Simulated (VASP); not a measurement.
# NbAu2 (P6/mmm) in VASP: single point with PBEsol

Aim: the single point of NbAu2 with PBEsol.

All numbers are computed with VASP 6.6.1; they aren't measurements. Logs are shortened: lines on timing, memory, paths and dates and some standing lists are left out, and cuts for length are marked.

## 1. The cell of the first run

The structure is hexagonal, space group P6/mmm (No. 191). The conventional cell has a = 4.621 Å, b = 4.621 Å, c = 2.728 Å, α = 90.00°, β = 90.00°, γ = 120.00°. Nb (site symmetry 6/mmm) has 2 Nb at 2.73 Å and 12 Au at 3.00 Å within 3.6 Å. Within 3.5 Å of Au (site symmetry -6m2) lie 5 Au at 2.67 to 2.73 Å and 6 Nb at 3.00 Å.

## 2. Single point, PBEsol

Input file INCAR:

```
ALGO = Normal
EDIFF = 1E-6
ENCUT = 500
GGA = PS
GGA_COMPAT = F
ISIF = 2
ISMEAR = 0
LASPH = T
LCHARG = F
LREAL = F
LWAVE = F
NBANDS = 24
NELM = 120
PREC = Accurate
SIGMA = 0.1
```

Input file KPOINTS:

```
k-points
0
Gamma
  12 12 16
```

Input file POSCAR:

```
NbAu2
1.0
    4.6211909619     -0.0259728201      0.0295051590
   -2.2880015934      4.0151050753     -0.0305363062
   -0.0173579171      0.0108573386      2.7283304330
Nb Au
1 2
Direct
    0.0015599439     -0.0150766554      0.0077392922
    0.3348932933      0.6515900118      0.5077393153
    0.6682265945      0.3182566773      0.5077392692
```

Potentials or basis: VASP PAW PBE potentials, release 64 (Nb_sv, Au).

The run is started by

```bash
> cat potpaw_PBE.64/Nb_sv/POTCAR potpaw_PBE.64/Au/POTCAR > POTCAR
> mpirun -np 1 vasp_std > vasp.out
```

OUTCAR:

```text
EDIFF = 1E-6
   ENCUT = 500
   GGA = PS
   ISIF = 2
   ISMEAR = 0
   LASPH = T
   LREAL = F
   NELM = 120
   PREC = Accurate

 ion  position               nearest neighbor table
   1  0.002  0.985  0.008-   3 3.00   2 3.00   2 3.00   3 3.00   3 3.00   2 3.00   2 3.00   3 3.00
                             2 3.00   3 3.00   3 3.00   2 3.00
   2  0.335  0.652  0.508-   3 2.67   3 2.67   3 2.67   1 3.00   1 3.00   1 3.00   1 3.00   1 3.00
                             1 3.00
   3  0.668  0.318  0.508-   2 2.67   2 2.67   2 2.67   1 3.00   1 3.00   1 3.00   1 3.00   1 3.00
                             1 3.00

  LATTYP: Found a hexagonal cell.
 ALAT       =     4.6213581389
 C/A-ratio  =     0.5903907833

  Lattice vectors:

 A1 = (   4.6211909619,  -0.0259728201,   0.0295051590)
 A2 = (  -2.2880015934,   4.0151050753,  -0.0305363062)
 A3 = (  -0.0173579171,   0.0108573386,   2.7283304330)

Analysis of symmetry for initial positions (statically):
=====================================================================
 Subroutine PRICEL returns:
 Original cell was already a primitive cell.

 Routine SETGRP: Setting up the symmetry group for a
 hexagonal supercell.

 Subroutine GETGRP returns: Found 24 space group operations
 (whereof  1 operations were pure point group operations)
 out of a pool of 24 trial point group operations.

The static configuration has the point symmetry C_1 .
 The point group associated with its full space group is D_6h.

Analysis of symmetry for dynamics (positions and initial velocities):
=====================================================================
 Subroutine PRICEL returns:
 Original cell was already a primitive cell.

 Routine SETGRP: Setting up the symmetry group for a
 hexagonal supercell.

 Subroutine GETGRP returns: Found 24 space group operations
 (whereof  1 operations were pure point group operations)
 out of a pool of 24 trial point group operations.

The dynamic configuration has the point symmetry C_1 .
 The point group associated with its full space group is D_6h.

 Subroutine INISYM returns: Found 24 space group operations
 (whereof  1 operations are pure point group operations),
 and found     1 'primitive' translations

----------------------------------------------------------------------------------------

                                     Primitive cell

  volume of cell :      50.4637

  direct lattice vectors                    reciprocal lattice vectors
     4.621190962 -0.025972820  0.029505159     0.217084065  0.123711788  0.000888802
    -2.288001593  4.015105075 -0.030536306     0.001410574  0.249855804 -0.000985322
    -0.017357917  0.010857339  2.728330433    -0.002331839  0.001458598  0.366503879

  length of vectors
     4.621358139  4.621358298  2.728407252     0.249861737  0.249861729  0.366514200

  position of ions in fractional coordinates (direct lattice)
     0.001559944  0.984923345  0.007739292
     0.334893293  0.651590012  0.507739315
     0.668226594  0.318256677  0.507739269

  ion indices of the primitive-cell ions
   primitive index   ion index
                 1           1
                 2           2
                 3           3

----------------------------------------------------------------------------------------

 KPOINTS: k-points

Automatic generation of k-mesh.
 Grid dimensions read from file:
 generate k-points for:   12   12   16

 Generating k-lattice:

  Cartesian coordinates                     Fractional coordinates (reciprocal lattice)
     0.018090339  0.010309316  0.000074067     0.083333333 -0.000000000 -0.000000000
     0.000117548  0.020821317 -0.000082110     0.000000000  0.083333333 -0.000000000
    -0.000145740  0.000091162  0.022906492    -0.000000000  0.000000000  0.062500000

  Length of vectors
     0.020821811  0.020821811  0.022907137

  Shift w.r.t. Gamma in fractional coordinates (k-lattice)
     0.000000000  0.000000000  0.000000000

 Subroutine IBZKPT returns following result:
 ===========================================

 Found    171 irreducible k-points:

 Following reciprocal coordinates:
            Coordinates               Weight
  0.000000  0.000000  0.000000      1.000000
  0.083333  0.000000  0.000000      6.000000
  0.166667  0.000000  0.000000      6.000000
  0.250000 -0.000000  0.000000      6.000000
  0.333333  0.000000  0.000000      6.000000
  0.416667  0.000000  0.000000      6.000000
[... 16 lines left out ...]
  0.250000  0.000000  0.062500     12.000000
  0.333333  0.000000  0.062500     12.000000
 [... further k-points ...]
   k-points           NKPTS =    171   k-points in BZ     NKDIM =    171   number of bands    NBANDS=     24
   number of dos      NEDOS =    301   number of ions     NIONS =      3
   total plane-waves  NPLWV =  25920
   dimension x,y,z NGX =    36 NGY =   36 NGZ =   20
   dimension x,y,z NGXF=    72 NGYF=   72 NGZF=   40
   ions per type =               1   2
   NGX,Y,Z   is equivalent  to a cutoff of  12.95, 12.95, 12.19 a.u.
   NGXF,Y,Z  is equivalent  to a cutoff of  25.90, 25.90, 24.37 a.u.
 SYSTEM =  unknown system
   PREC   = accura    normal or accurate (medium, high low for compatibility)
   ISTART =      0    job   : 0-new  1-cont  2-samecut
   ICHARG =      2    charge: 1-file 2-atom 10-const
   ISPIN  =      1    spin polarized calculation?
   LNONCOLLINEAR =      F non collinear calculations
   LSORBIT =      F    spin-orbit coupling
   LASPH  =      T    aspherical Exc in radial PAW
   ENCUT  =  500.0 eV  36.75 Ry    6.06 a.u.   8.43  8.43  4.97*2*pi/ulx,y,z
   NELM   =    120;   NELMIN=  2; NELMDL= -5     # of ELM steps
   EDIFF  = 0.1E-05   stopping-criterion for ELM
   LREAL  =      F    real-space projection
   EDIFFG = 0.1E-04   stopping-criterion for IOM
   NSW    =      0    number of steps for IOM
   IBRION =     -1    ionic relax: 0-MD 1-quasi-New 2-CG
   NFREE  =      0    steps in history (QN), initial steepest desc. (CG)
   ISIF   =      2    stress and relaxation
   ISYM   =      2    0-nonsym 1-usesym 2-fastsym
   POTIM  = 0.5000    time-step for ionic-motion
   TEBEG  =    0.0;   TEEND  =   0.0 temperature during run
   PSTRESS=    0.0 pullay stress
   NELECT =      35.0000    total number of electrons
   NUPDOWN=      -1.0000    fix difference up-down
   EMIN   =  10.00;   EMAX   =-10.00  energy-range for DOS
   EFERMI =   0.00;   METHOD = LEGACY
   ISMEAR =     0;   SIGMA  =   0.10  broadening in eV -4-tet -1-fermi 0-gaus
   EFERMI_NEDOS =   21; number of points for ismear=-14 and -15
   IALGO  =     38    algorithm
   IMIX   =      4    mixing-type and parameters
     AMIX     =   0.40;   BMIX     =  1.00
     AMIX_MAG =   1.60;   BMIX_MAG =  1.00
  volume/ion in A,a.u.               =      16.82       113.52
  Fermi-wavevector in a.u.,A,eV,Ry     =   1.449120  2.738441 28.571555  2.099950
  Thomas-Fermi vector in A             =   2.566883
   LORBIT       =      0    0 simple, 1 ext, 2 COOP (PROOUT), +10 PAW based schemes
   GGA     = PS    functional components
   LHFCALC =     F    Hartree Fock is set to
   AEXX    =    0.0000 exact exchange contribution
   IVDW    =     0    specifies the selected vdW correction
   LEPSILON=     F    determine dielectric tensor
   LRPA    =     F    only Hartree local field effects (RPA)
 non-spin polarized calculation
 Gauss-broadening in eV      SIGMA  =   0.10
  energy-cutoff  :      500.00
  volume of cell :       50.46
 maximum number of plane-waves:      1306
 NGX is ok and might be reduce to    36
   NGX = 17   NGY = 17   NGZ =  9

 number of electron      35.0000001 magnetization

 Free energy of the ion-electron system (eV)
  ---------------------------------------------------
  ext. energy  EPLUGINS =         0.00000000
  ---------------------------------------------------
  free energy    TOTEN  =       -19.40221210 eV

  energy without entropy =      -19.39626644  energy(sigma->0) =      -19.39923927

 E-fermi :  11.2069     XC(G=0): -12.9936

 val. band max:       11.2020596975   @ k =   0.0833   0.0000   0.2500
 cond. band min:      11.2091700276   @ k =   0.4167   0.0833   0.5000
 fundamental gap:      0.0071103301
 Fermi energy:        11.2068761773

 k-point     1 :       0.0000    0.0000    0.0000
  band No.  band energies     occupation
      1     -44.3860      2.00000
      2     -20.5373      2.00000
      3     -20.5373      2.00000
      4     -19.5699      2.00000
      5       1.2606      2.00000
      6       3.7572      2.00000
[... 16 lines left out ...]
     23      17.1956      0.00000
     24      18.6164      0.00000

 k-point     2 :       0.0833    0.0000    0.0000
  band No.  band energies     occupation
      1     -44.3860      2.00000
      2     -20.5382      2.00000
      3     -20.5373      2.00000
      4     -19.5699      2.00000
      5       1.3455      2.00000
      6       3.7832      2.00000
[... 16 lines left out ...]
     23      16.4968      0.00000
     24      18.8149      0.00000

 k-point     3 :       0.1667    0.0000    0.0000
  band No.  band energies     occupation
      1     -44.3859      2.00000
      2     -20.5406      2.00000
      3     -20.5373      2.00000
      4     -19.5700      2.00000
      5       1.5918      2.00000
      6       3.8600      2.00000
[... 16 lines left out ...]
     23      15.3946      0.00000
     24      19.0557      0.00000
[... 514 lines left out ...]
 k-point    23 :       0.2500    0.0000    0.0625
  band No.  band energies     occupation
      1     -44.3793      2.00000
      2     -20.5374      2.00000
      3     -20.5311      2.00000
      4     -19.6247      2.00000
      5       2.0744      2.00000
      6       4.0531      2.00000
[... 16 lines left out ...]
     23      15.7256      0.00000
     24      19.5305      0.00000

 k-point    24 :       0.3333    0.0000    0.0625
  band No.  band energies     occupation
      1     -44.3792      2.00000
      2     -20.5404      2.00000
      3     -20.5311      2.00000
      4     -19.6248      2.00000
      5       2.5363      2.00000
      6       3.8562      2.00000
[... 16 lines left out ...]
     23      16.3762      0.00000
     24      20.3265      0.00000

 [... further k-points ...]

------------------------ aborting loop because EDIFF is reached ----------------------------------------

  FORCE on cell =-STRESS in cart. coord.  units (eV):
  Direction    XX          YY          ZZ          XY          YZ          ZX
  --------------------------------------------------------------------------------------
  -------------------------------------------------------------------------------------
  Total       -0.1582692     -0.1582696     -0.1405418     -0.0000004      0.0000706     -0.0001128
  in kB       -5.0249051     -5.0249190     -4.4620778     -0.0000139      0.0022413     -0.0035823
  external PRESSURE =      -4.8373006 kB  Pullay stress =       0.0000000 kB

 VOLUME and BASIS-vectors are now :
 -----------------------------------------------------------------------------
  energy-cutoff  :      500.00
  volume of cell :       50.46
      direct lattice vectors                 reciprocal lattice vectors
     4.621190962 -0.025972820  0.029505159     0.217084065  0.123711788  0.000888802
    -2.288001593  4.015105075 -0.030536306     0.001410574  0.249855804 -0.000985322
    -0.017357917  0.010857339  2.728330433    -0.002331839  0.001458598  0.366503879

 POSITION                                       TOTAL-FORCE (eV/Angst)
 -----------------------------------------------------------------------------------
     -2.24643      3.95461     -0.00891         0.000000      0.000000     -0.000000
      0.04795      2.61302      1.37526         0.000000     -0.000000      0.000000
      2.35102      1.26599      1.39528        -0.000000      0.000000      0.000000
 -----------------------------------------------------------------------------------
    total drift:                               -0.000003      0.000001     -0.000018

  FREE ENERGIE OF THE ION-ELECTRON SYSTEM (eV)
  ---------------------------------------------------
  free  energy   TOTEN  =       -19.4022121006 eV

  energy  without entropy=      -19.3962664441  energy(sigma->0) =      -19.39923927
```

Run time: 55 s. Hardware: 1 thread of Intel Xeon 6975P-C (Granite Rapids), shared host; peak memory 0.31 GiB.

What came out:

```yaml
Free_energy: -19.4022 eV
Pressure: -0.5 GPa
Band_gap_on_the_k_mesh: zero (an odd number of electrons rules out a gap without spin polarisation)
```

Caveat: the PAW data sets were made with another functional, which shifts forces and pressure a little; spin-orbit coupling is left out, which moves the levels of the heavy elements.
